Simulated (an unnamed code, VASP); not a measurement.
# Al2SiO5: VASP beside the unnamed code, part 2 of 2

Wanted: the spread between two codes on one cell, functional and k mesh. Of the first pair: The structure shown is the start of the unnamed-code relaxation below; VASP solves that cell, so the two are compared at the walk's first step.

VASP 6.6.1 and the unnamed code.

So far. Step 3 (VASP: single point, PBE, start cell, pair 1): The run ends at a pressure of 3.94 GPa, with forces up to 7.8 eV/Å.

### Step 6. VASP: single point, PBE, relaxed cell, pair 2

Level of this step: PBE; plane waves and PAW (Si, Al, O) (VASP).

The same cell, functional, mesh and smearing now go to VASP, with its own data sets.

INCAR reads:

```
SYSTEM = Al2SiO5
PREC = Accurate
ENCUT = 600
EDIFF = 1E-06
NELM = 120
ISMEAR = -1
SIGMA = 0.05
LREAL = Auto
ALGO = Normal
GGA = PE
NBANDS = 104
LORBIT = 11
LWAVE = .FALSE.
LCHARG = .FALSE.
ISIF = 2
LASPH = .TRUE.
GGA_COMPAT = .FALSE.
EFERMI = MIDGAP
KPAR = 4
```

POSCAR reads:

```
Al2SiO5
1.0
    7.8815240587      0.0000000000      0.0000000000
    0.0000000000      7.9805717367      0.0000000000
    0.0000000000      0.0000000000      5.6121234147
Si Al O
4 8 20
Direct
    0.2541561301      0.7524808634      0.5000000000
    0.7458438699      0.2475191366      0.5000000000
    0.7541561301      0.7475191366      0.0000000000
    0.2458438699      0.2524808634      0.0000000000
    0.6292355565      0.8606190744      0.5000000000
    0.3707644435      0.1393809256      0.5000000000
    0.1292355565      0.6393809256      0.0000000000
    0.8707644435      0.3606190744      0.0000000000
    0.5000000000      0.5000000000      0.7416567810
    0.0000000000      0.0000000000      0.7583432190
    0.5000000000      0.5000000000      0.2583432190
    0.0000000000      0.0000000000      0.2416567810
    0.7308745282      0.3654872493      0.7396003886
    0.2691254718      0.6345127507      0.7396003886
    0.2308745282      0.1345127507      0.7603996114
    0.7691254718      0.8654872493      0.7603996114
    0.2691254718      0.6345127507      0.2603996114
    0.7308745282      0.3654872493      0.2603996114
    0.7691254718      0.8654872493      0.2396003886
    0.2308745282      0.1345127507      0.2396003886
    0.3973702137      0.9006606831      0.5000000000
    0.6026297863      0.0993393169      0.5000000000
    0.8973702137      0.5993393169      0.0000000000
    0.1026297863      0.4006606831      0.0000000000
    0.4240303786      0.3637170300      0.0000000000
    0.5759696214      0.6362829700      0.0000000000
    0.9240303786      0.1362829700      0.5000000000
    0.0759696214      0.8637170300      0.5000000000
    0.4239553789      0.3630320934      0.5000000000
    0.5760446211      0.6369679066      0.5000000000
    0.9239553789      0.1369679066      0.0000000000
    0.0760446211      0.8630320934      0.0000000000
```

KPOINTS reads:

```
Automatic mesh
0
Gamma
2 2 3
0 0 0
```

Potentials, in the order of the species: Si, Al and O (PBE family, release 64).

The run is started by

```bash
mpirun -np 4 vasp_std
```

Log:

```text
[... set-up lines as in an earlier step ...]
 entering main loop
       N       E                     dE             d eps       ncg     rms          rms(c)
DAV:   1     0.100567065374E+04    0.10057E+04   -0.90454E+04  1664   0.161E+03
DAV:   2    -0.196709168324E+03   -0.12024E+04   -0.11629E+04  2040   0.336E+02
DAV:   3    -0.274629978119E+03   -0.77921E+02   -0.77494E+02  2000   0.898E+01
DAV:   4    -0.275811615529E+03   -0.11816E+01   -0.11780E+01  2016   0.119E+01
[...]
DAV:  14    -0.244941233025E+03   -0.18092E-04   -0.37453E-05  1800   0.228E-02    0.129E-02
DAV:  15    -0.244941234158E+03   -0.11331E-05   -0.13021E-05  1920   0.129E-02    0.338E-03
DAV:  16    -0.244941234440E+03   -0.28195E-06   -0.10089E-06  1288   0.413E-03
   1 F= -.24494123E+03 E0= -.24494123E+03  d E =-.354421E-21
```

Parts of OUTCAR (step 6):

```text
  Total       -0.7097550     -0.4471207     -0.4040553      0.0000000      0.0000000      0.0000000
  in kB       -3.2214221     -2.0293824     -1.8339183      0.0000000      0.0000000      0.0000000
  external PRESSURE =      -2.3615743 kB  Pullay stress =       0.0000000 kB

 POSITION                                       TOTAL-FORCE (eV/Angst)
 -----------------------------------------------------------------------------------
      2.00314      6.00523      2.80606        -0.005188     -0.007344      0.000000
      5.87839      1.97534      2.80606         0.005188      0.007344     -0.000000
      5.94390      5.96563      0.00000        -0.005188      0.007344      0.000000
      1.93762      2.01494      0.00000         0.005188     -0.007344     -0.000000
      4.95934      6.86823      2.80606         0.016056      0.021898      0.000000
      2.92219      1.11234      2.80606        -0.016056     -0.021898     -0.000000
      1.01857      5.10263      0.00000         0.016056     -0.021898      0.000000
      6.86295      2.87795      0.00000        -0.016056      0.021898     -0.000000
      3.94076      3.99029      4.16227         0.000000      0.000000      0.018961
      0.00000      0.00000      4.25592         0.000000      0.000000     -0.018961
      3.94076      3.99029      1.44985         0.000000      0.000000     -0.018961
      0.00000      0.00000      1.35621         0.000000      0.000000      0.018961
      5.76041      2.91680      4.15073        -0.000914      0.020175      0.037003
      2.12112      5.06377      4.15073         0.000914     -0.020175      0.037003
[...]
-----------------------------------------------------------------------------------
    total drift:                                0.000000     -0.000000      0.000000

  FREE ENERGIE OF THE ION-ELECTRON SYSTEM (eV)
  ---------------------------------------------------
  free  energy   TOTEN  =      -244.9412344395 eV

  energy  without entropy=     -244.9412344395  energy(sigma->0) =     -244.94123444

[... 1 part as in an earlier step ...]

[... 2 further parts left out ...]
[key lines of the parts left out:]
E-fermi :   5.7693
```

The run ends at a pressure of -0.24 GPa, with forces up to 0.052 eV/Å.

### Step 7. Side by side

What differs besides the data sets and the points named for the pairs above, as far as they apply: the cutoff is 420 eV in the unnamed code and 600 eV in VASP (PREC = Accurate, projectors in real space); the unnamed code's pressure holds a Pulay correction, VASP's none. Total energies have different zeros and are not compared.

The two programs side by side:

```tsv
quantity	unnamed code	VASP	difference
pressure (GPa)	0.00	-0.24	+0.24
gap on the k mesh (eV)	4.856	4.848	+0.007
```

The largest component of a force difference here is 38 meV/Å. A gap on the mesh is an upper bound, since the band edges may lie between its points.

### Step 8. Summary of results

* r.m.s. force difference (single point, PBE, start cell, pair 1): 1.3 % of the r.m.s. force
* r.m.s. force difference (single point, PBE, relaxed cell, pair 2): 18 meV/Å

**Reading.** The r.m.s. force difference is 18 meV/Å (single point, PBE, relaxed cell, pair 2), beyond the 12 meV/Å picked in this series as the mark of a large difference. What causes the difference of the single point, PBE, relaxed cell, pair 2 pair stays open here. Such differences can come from data sets, numerical settings and the points named under the comparisons, not from the functional's error against experiment.

[Lines on the potential files, build, host, timing and source positions are cut from VASP's logs without a mark.]

[Logs are printed without paths, hosts, clocks, repeated set-up lines and the standing remarks that a program may print on its own settings, such as how far it seeks lower states.]

[Hosts, paths, dates, database ids (printed as entryN), source tags and the programs' standing remarks are cut or masked in the printed files.]

[VASP runs that did not converge can be left out without a line of their own.]
